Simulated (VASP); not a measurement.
# NbB2 (P6/mmm) in VASP: electric field gradients with PBEsol

Aim: the electric field gradients of NbB2 with PBEsol.

All numbers are computed with VASP 6.6.1; they aren't measurements. Logs are shortened: lines on timing, memory, paths and dates and some standing lists are left out, and cuts for length are marked.

**1. The cell of the first run**

The structure is hexagonal, space group P6/mmm (No. 191). The conventional cell has a = 3.086 Å, b = 3.086 Å, c = 3.306 Å, α = 90.00°, β = 90.00°, γ = 120.00°. Nb (site symmetry 6/mmm) has 12 B at 2.43 Å and 8 Nb at 3.09 to 3.31 Å within 3.4 Å. Within 2.5 Å of B (site symmetry -6m2) lie 3 B at 1.78 Å and 6 Nb at 2.43 Å.

**2. Electric field gradients, PBEsol**

Input file INCAR:

```
SYSTEM = NbB2
  ALGO = Normal
  EDIFF = 1E-8
  ENCUT = 420
  GGA = PS
  GGA_COMPAT = .FALSE.
  ISIF = 2
  ISMEAR = -1
  KPAR = 4
  LASPH = .TRUE.
  LCHARG = .FALSE.
  LEFG = .TRUE.
  LREAL = .FALSE.
  LWAVE = .FALSE.
  NBANDS = 138
  NELM = 120
  PREC = Accurate
  SIGMA = 0.05
```

Input file KPOINTS:

```
k-points
0
G
  8 8 8
  0 0 0
```

Input file POSCAR:

```
NbB2
1.0
   -4.6290000000      2.6725543961      3.3060000000
    4.6290000000     -2.6725543961      3.3060000000
    4.6290000000      8.0176631883     -9.9180000000
Nb B
12 24
Direct
    0.0000000000      0.0000000000      0.0000000000
    0.5000000000      0.5000000000      0.0000000000
    0.5000000000      0.0000000000      0.1666666667
    0.0000000000      0.5000000000      0.1666666667
    0.0000000000      0.0000000000      0.3333333333
    0.5000000000      0.5000000000      0.3333333333
    0.5000000000      0.0000000000      0.5000000000
    0.0000000000      0.5000000000      0.5000000000
    0.0000000000      0.0000000000      0.6666666667
    0.5000000000      0.5000000000      0.6666666667
    0.5000000000      0.0000000000      0.8333333333
    0.0000000000      0.5000000000      0.8333333333
    0.5833333334      0.4166666666      0.1666666667
    0.0833333334      0.9166666666      0.1666666667
    0.0833333334      0.4166666666      0.3333333333
    0.5833333334      0.9166666666      0.3333333333
    0.5833333334      0.4166666666      0.5000000000
    0.0833333334      0.9166666666      0.5000000000
    0.0833333334      0.4166666666      0.6666666667
    0.5833333334      0.9166666666      0.6666666667
    0.5833333334      0.4166666666      0.8333333333
    0.0833333334      0.9166666666      0.8333333333
    0.0833333334      0.4166666666      0.0000000000
    0.5833333334      0.9166666666      0.0000000000
    0.4166666666      0.5833333334      0.1666666667
    0.9166666666      0.0833333334      0.1666666667
    0.9166666666      0.5833333334      0.3333333333
    0.4166666666      0.0833333334      0.3333333333
    0.4166666666      0.5833333334      0.5000000000
    0.9166666666      0.0833333334      0.5000000000
    0.9166666666      0.5833333334      0.6666666667
    0.4166666666      0.0833333334      0.6666666667
    0.4166666666      0.5833333334      0.8333333333
    0.9166666666      0.0833333334      0.8333333333
    0.9166666666      0.5833333334      0.0000000000
    0.4166666666      0.0833333334      0.0000000000
```

Potentials or basis: VASP PAW PBE potentials, release 64 (Nb_sv, B).

Started as:

```console
$ cat potpaw_PBE.64/Nb_sv/POTCAR potpaw_PBE.64/B/POTCAR > POTCAR
$ mpirun -np 4 vasp_std > vasp.out
```

OUTCAR:

```text
SYSTEM = NbB2
   EDIFF = 1E-8
   ENCUT = 420
   GGA = PS
   ISIF = 2
   ISMEAR = -1
   LASPH = .TRUE.
   LREAL = .FALSE.
   NELM = 120
   PREC = Accurate

 ion  position               nearest neighbor table
   1  0.000  0.000  0.000-  23 2.43  24 2.43  35 2.43  36 2.43  25 2.43  21 2.43  13 2.43  33 2.43
                            22 2.43  26 2.43  14 2.43  34 2.43
   2  0.500  0.500  0.000-  23 2.43  24 2.43  35 2.43  36 2.43  26 2.43  22 2.43  14 2.43  34 2.43
                            21 2.43  25 2.43  13 2.43  33 2.43
   3  0.500  0.000  0.167-  28 2.43  16 2.43  13 2.43  25 2.43  26 2.43  14 2.43  23 2.43  35 2.43
                            27 2.43  15 2.43  24 2.43  36 2.43
   4  0.000  0.500  0.167-  27 2.43  15 2.43  13 2.43  25 2.43  26 2.43  14 2.43  24 2.43  36 2.43
                            28 2.43  16 2.43  23 2.43  35 2.43
   5  0.000  0.000  0.333-  14 2.43  26 2.43  16 2.43  15 2.43  27 2.43  28 2.43  29 2.43  17 2.43
                            13 2.43  25 2.43  30 2.43  18 2.43
   6  0.500  0.500  0.333-  13 2.43  25 2.43  16 2.43  15 2.43  27 2.43  28 2.43  30 2.43  18 2.43
                            14 2.43  26 2.43  29 2.43  17 2.43
   7  0.500  0.000  0.500-  17 2.43  18 2.43  29 2.43  30 2.43  31 2.43  15 2.43  19 2.43  27 2.43
                            16 2.43  32 2.43  28 2.43  20 2.43
   8  0.000  0.500  0.500-  17 2.43  18 2.43  29 2.43  30 2.43  32 2.43  16 2.43  20 2.43  28 2.43
                            15 2.43  31 2.43  27 2.43  19 2.43
   9  0.000  0.000  0.667-  34 2.43  22 2.43  19 2.43  31 2.43  32 2.43  20 2.43  17 2.43  29 2.43
[... 41 lines left out ...]
  30  0.917  0.083  0.500-  19 1.78  16 1.78  18 1.78   8 2.43   7 2.43   6 2.43  10 2.43   5 2.43
                             9 2.43
  31  0.917  0.583  0.667-  22 1.78  17 1.78  19 1.78  12 2.43   9 2.43  10 2.43   7 2.43  11 2.43
                             8 2.43
  32  0.417  0.083  0.667-  21 1.78  18 1.78  20 1.78  11 2.43   9 2.43  10 2.43   8 2.43  12 2.43
                             7 2.43
  33  0.417  0.583  0.833-  19 1.78  24 1.78  21 1.78  10 2.43  12 2.43  11 2.43   1 2.43   9 2.43
                             2 2.43
  34  0.917  0.083  0.833-  20 1.78  23 1.78  22 1.78   9 2.43  12 2.43  11 2.43   2 2.43  10 2.43
                             1 2.43
  35  0.917  0.583  0.000-  14 1.78  21 1.78  23 1.78   2 2.43   1 2.43  11 2.43   3 2.43  12 2.43
                             4 2.43
  36  0.417  0.083  0.000-  13 1.78  22 1.78  24 1.78   2 2.43   1 2.43  12 2.43   4 2.43  11 2.43
                             3 2.43

  LATTYP: Found a face centered orthorhombic cell.
 ALAT       =     6.6120000000
 B/A-ratio  =     1.6167903183
 C/A-ratio  =     2.8003629764

  Lattice vectors:

 A1 = (   9.2580000000,   5.3451087922,   0.0000000000)
 A2 = (   4.6290000000,   8.0176631883,   3.3060000000)
 A3 = (   4.6290000000,  -2.6725543961,   3.3060000000)

Analysis of symmetry for initial positions (statically):
=====================================================================
 Subroutine PRICEL returns following result:

  LATTYP: Found a hexagonal cell.
 ALAT       =     3.0860000006
 C/A-ratio  =     1.0712896949

  Lattice vectors:

 A1 = (   1.5430000003,   2.6725543966,  -0.0000000007)
 A2 = (   1.5429999998,  -2.6725543964,   0.0000000003)
 A3 = (  -0.0000000005,  -0.0000000008,  -3.3059999990)

  12 primitive cells build up your supercell.

 Routine SETGRP: Setting up the symmetry group for a
 face centered orthorhombic supercell.

 Subroutine GETGRP returns: Found  8 space group operations
 (whereof  8 operations were pure point group operations)
 out of a pool of  8 trial point group operations.

The static configuration has the point symmetry D_2h.

Analysis of symmetry for dynamics (positions and initial velocities):
=====================================================================
 Subroutine PRICEL returns following result:

  LATTYP: Found a hexagonal cell.
 ALAT       =     3.0860000006
 C/A-ratio  =     1.0712896949

  Lattice vectors:

 A1 = (   1.5430000003,   2.6725543966,  -0.0000000007)
 A2 = (   1.5429999998,  -2.6725543964,   0.0000000003)
 A3 = (  -0.0000000005,  -0.0000000008,  -3.3059999990)

  12 primitive cells build up your supercell.

 Routine SETGRP: Setting up the symmetry group for a
 face centered orthorhombic supercell.

[... 116 lines left out ...]
   PSTRESS=    0.0 pullay stress
   NELECT =     228.0000    total number of electrons
   NUPDOWN=      -1.0000    fix difference up-down
   EMIN   =  10.00;   EMAX   =-10.00  energy-range for DOS
   EFERMI =   0.00;   METHOD = LEGACY
   ISMEAR =    -1;   SIGMA  =   0.05  broadening in eV -4-tet -1-fermi 0-gaus
   EFERMI_NEDOS =   21; number of points for ismear=-14 and -15
   IALGO  =     38    algorithm
   IMIX   =      4    mixing-type and parameters
     AMIX     =   0.40;   BMIX     =  1.00
     AMIX_MAG =   1.60;   BMIX_MAG =  1.00
  volume/ion in A,a.u.               =       9.09        61.33
  Fermi-wavevector in a.u.,A,eV,Ry     =   1.451390  2.742730 28.661138  2.106534
  Thomas-Fermi vector in A             =   2.568893
   LORBIT       =      0    0 simple, 1 ext, 2 COOP (PROOUT), +10 PAW based schemes
   GGA     = PS    functional components
   LHFCALC =     F    Hartree Fock is set to
   AEXX    =    0.0000 exact exchange contribution
   IVDW    =     0    specifies the selected vdW correction
   LEPSILON=     F    determine dielectric tensor
   LRPA    =     F    only Hartree local field effects (RPA)
 non-spin polarized calculation
  energy-cutoff  :      420.00
  volume of cell :      327.19
 maximum number of plane-waves:      6422
   NGX = 21   NGY = 21   NGZ = 45

 number of electron     227.9999974 magnetization

 Free energy of the ion-electron system (eV)
  ---------------------------------------------------
  ext. energy  EPLUGINS =         0.00000000
  ---------------------------------------------------
  free energy    TOTEN  =      -328.86519566 eV

  energy without entropy =     -328.75663776  energy(sigma->0) =     -328.81091671

 E-fermi :  12.6715     XC(G=0): -13.2431

 val. band max:       12.6714730780   @ k =   0.1250   0.0000   0.1250
 cond. band min:      12.6736933967   @ k =  -0.3750   0.3750   0.3750
 fundamental gap:      0.0022203187
 Fermi energy:        12.6715046928

 k-point     1 :       0.0000    0.0000    0.0000
  band No.  band energies     occupation
      1     -42.9913      2.00000
      2     -42.9318      2.00000
      3     -42.9318      2.00000
      4     -42.9085      2.00000
      5     -42.9085      2.00000
      6     -42.9085      2.00000
[... 3085 lines left out ...]
    125      14.0011      0.00000
    126      14.0011      0.00000

 [... further k-points ...]

 [bands above 126 left out]

------------------------ aborting loop because EDIFF is reached ----------------------------------------

  FORCE on cell =-STRESS in cart. coord.  units (eV):
  Direction    XX          YY          ZZ          XY          YZ          ZX
  --------------------------------------------------------------------------------------
  -------------------------------------------------------------------------------------
  Total        2.0551080      2.1853113     -3.3447520      0.1127593      0.0000000      0.0000000
  in kB       10.0632594     10.7008264    -16.3782665      0.5521492      0.0000000      0.0000000
  external PRESSURE =       1.4619398 kB  Pullay stress =       0.0000000 kB

 VOLUME and BASIS-vectors are now :
 -----------------------------------------------------------------------------
  energy-cutoff  :      420.00
  volume of cell :      327.19
      direct lattice vectors                 reciprocal lattice vectors
    -4.629000000  2.672554396  3.306000000    -0.000000000  0.187086931  0.151240169
     4.629000000 -2.672554396  3.306000000     0.162022035  0.093543466  0.151240169
     4.629000000  8.017663188 -9.918000000     0.054007345  0.093543466  0.000000000

 POSITION                                       TOTAL-FORCE (eV/Angst)
 -----------------------------------------------------------------------------------
      0.00000      0.00000      0.00000         0.000000      0.000000     -0.000000
      0.00000      0.00000      3.30600         0.000000      0.000000     -0.000000
     -1.54300      2.67255     -0.00000         0.000000      0.000000     -0.000000
      3.08600      0.00000     -0.00000         0.000000      0.000000     -0.000000
      1.54300      2.67255     -3.30600         0.000000      0.000000     -0.000000
      1.54300      2.67255      0.00000         0.000000      0.000000     -0.000000
[... 28 lines left out ...]
     -1.54300      0.89085      4.95900        -0.006339      0.003660     -0.000000
     -1.54300      0.89085      1.65300        -0.006339      0.003660      0.000000
 -----------------------------------------------------------------------------------
    total drift:                               -0.000000      0.000000      0.000000

  FREE ENERGIE OF THE ION-ELECTRON SYSTEM (eV)
  ---------------------------------------------------
  free  energy   TOTEN  =      -328.8651956552 eV

  energy  without entropy=     -328.7566377622  energy(sigma->0) =     -328.81091671

 Electric field gradients (V/A^2)
---------------------------------------------------------------------
 ion       V_xx      V_yy      V_zz      V_xy      V_xz      V_yz
---------------------------------------------------------------------
   1     -22.399   -22.358    44.758     0.035    -0.000    -0.001
   2     -22.399   -22.358    44.758     0.035    -0.000    -0.001
   3     -22.399   -22.358    44.758     0.035    -0.000    -0.001
   4     -22.399   -22.358    44.758     0.035    -0.000    -0.001
   5     -22.399   -22.358    44.758     0.035    -0.000    -0.001
   6     -22.399   -22.358    44.758     0.035    -0.000    -0.001
[... 28 lines left out ...]
  35      -1.038    -1.012     2.050     0.023     0.000     0.000
  36      -1.038    -1.012     2.050     0.023     0.000     0.000
---------------------------------------------------------------------

 Electric field gradients after diagonalization (V/A^2)
 (convention: |V_zz| > |V_xx| > |V_yy|)
----------------------------------------------------------------------
 ion       V_xx      V_yy      V_zz     asymmetry (V_yy - V_xx)/ V_zz
----------------------------------------------------------------------
   1     -22.420   -22.338    44.758       0.002
   2     -22.420   -22.338    44.758       0.002
   3     -22.420   -22.338    44.758       0.002
   4     -22.420   -22.338    44.758       0.002
   5     -22.420   -22.338    44.758       0.002
   6     -22.420   -22.338    44.758       0.002
[... 28 lines left out ...]
  35      -1.051    -0.999     2.050       0.025
  36      -1.051    -0.999     2.050       0.025
----------------------------------------------------------------------

           NMR quadrupolar parameters

 Cq : quadrupolar parameter    Cq=e*Q*V_zz/h
 eta: asymmetry parameters     (V_yy - V_xx)/ V_zz
 Q  : nuclear electric quadrupole moment in mb (millibarn)
----------------------------------------------------------------------
 ion       Cq(MHz)       eta       Q (mb)
----------------------------------------------------------------------
   1       0.108       0.002       1.000
   2       0.108       0.002       1.000
   3       0.108       0.002       1.000
   4       0.108       0.002       1.000
   5       0.108       0.002       1.000
   6       0.108       0.002       1.000
[... 28 lines left out ...]
  35       0.005       0.025       1.000
  36       0.005       0.025       1.000
----------------------------------------------------------------------
```

Run time: 36 min. Hardware: 4 MPI ranks of Intel Xeon Platinum 8488C (Sapphire Rapids), shared host; peak memory 1.8 GiB.

What came out:

```
Free energy                             : -328.8652 eV
Pressure                                : 0.1 GPa
Largest force                           : 0.007 eV/Å
Band gap on the k mesh                  : zero (bands 114 and 115 overlap by 1.22 eV)
Largest electric field gradient by atom : Nb +44.8; B +2.0 V/Å²
```

Forces on the atoms (eV/Å):
```
Nb   0.000  0.000  0.000
Nb   0.000  0.000  0.000
Nb   0.000  0.000  0.000
Nb   0.000  0.000  0.000
Nb   0.000  0.000  0.000
Nb   0.000  0.000  0.000
Nb   0.000  0.000  0.000
Nb   0.000  0.000  0.000
Nb   0.000  0.000  0.000
Nb   0.000  0.000  0.000
Nb   0.000  0.000  0.000
Nb   0.000  0.000  0.000
B    0.006 -0.004  0.000
B    0.006 -0.004  0.000
B    0.006 -0.004  0.000
B    0.006 -0.004  0.000
B    0.006 -0.004  0.000
B    0.006 -0.004  0.000
B    0.006 -0.004  0.000
B    0.006 -0.004  0.000
B    0.006 -0.004  0.000
B    0.006 -0.004  0.000
B    0.006 -0.004  0.000
B    0.006 -0.004  0.000
B   -0.006  0.004  0.000
B   -0.006  0.004  0.000
B   -0.006  0.004  0.000
B   -0.006  0.004  0.000
B   -0.006  0.004  0.000
B   -0.006  0.004  0.000
B   -0.006  0.004  0.000
B   -0.006  0.004  0.000
B   -0.006  0.004  0.000
B   -0.006  0.004  0.000
B   -0.006  0.004  0.000
B   -0.006  0.004  0.000
```

Stress tensor (GPa, compression positive):
```
 1.01  0.06  0.00
 0.06  1.07  0.00
 0.00  0.00 -1.64
```

Levels at points of the mesh, in eV from the Fermi level:
```tsv
k point	band 111	band 112	band 113	band 114	band 115	band 116	band 117	band 118
(0.00, 0.00, 0.00)	0.00	0.00	0.00	0.00	0.16	0.16	0.30	0.84
(0.50, 0.00, 0.00)	-0.02	-0.02	0.02	0.02	0.20	0.20	0.20	0.20
(0.50, 0.50, 0.00)	-0.39	-0.39	-0.39	-0.39	0.32	0.32	0.65	0.65
(0.00, 0.00, 0.50)	-1.38	-1.38	-0.41	-0.41	0.41	0.41	0.97	0.97
(0.50, 0.50, 0.50)	-1.21	-0.28	-0.28	-0.28	-0.28	0.16	0.16	0.16
```

Electric field gradients, principal values (V/Å²):
```csv
atom,least,middle,greatest (by size)
1 Nb,-22.338,-22.420,44.758
2 Nb,-22.338,-22.420,44.758
3 Nb,-22.338,-22.420,44.758
4 Nb,-22.338,-22.420,44.758
5 Nb,-22.338,-22.420,44.758
6 Nb,-22.338,-22.420,44.758
7 Nb,-22.338,-22.420,44.758
8 Nb,-22.338,-22.420,44.758
9 Nb,-22.338,-22.420,44.758
10 Nb,-22.338,-22.420,44.758
11 Nb,-22.338,-22.420,44.758
12 Nb,-22.338,-22.420,44.758
13 B,-0.999,-1.051,2.050
14 B,-0.999,-1.051,2.050
15 B,-0.999,-1.051,2.050
16 B,-0.999,-1.051,2.050
17 B,-0.999,-1.051,2.050
18 B,-0.999,-1.051,2.050
19 B,-0.999,-1.051,2.050
20 B,-0.999,-1.051,2.050
21 B,-0.999,-1.051,2.050
22 B,-0.999,-1.051,2.050
23 B,-0.999,-1.051,2.050
24 B,-0.999,-1.051,2.050
25 B,-0.999,-1.051,2.050
26 B,-0.999,-1.051,2.050
27 B,-0.999,-1.051,2.050
28 B,-0.999,-1.051,2.050
29 B,-0.999,-1.051,2.050
30 B,-0.999,-1.051,2.050
31 B,-0.999,-1.051,2.050
32 B,-0.999,-1.051,2.050
33 B,-0.999,-1.051,2.050
34 B,-0.999,-1.051,2.050
35 B,-0.999,-1.051,2.050
36 B,-0.999,-1.051,2.050
```

Caveat: without QUAD_EFG the Cq values of the log hold for a quadrupole moment of 1 mb, not for the nuclei; the PAW data sets were made with another functional, which shifts forces and pressure a little.
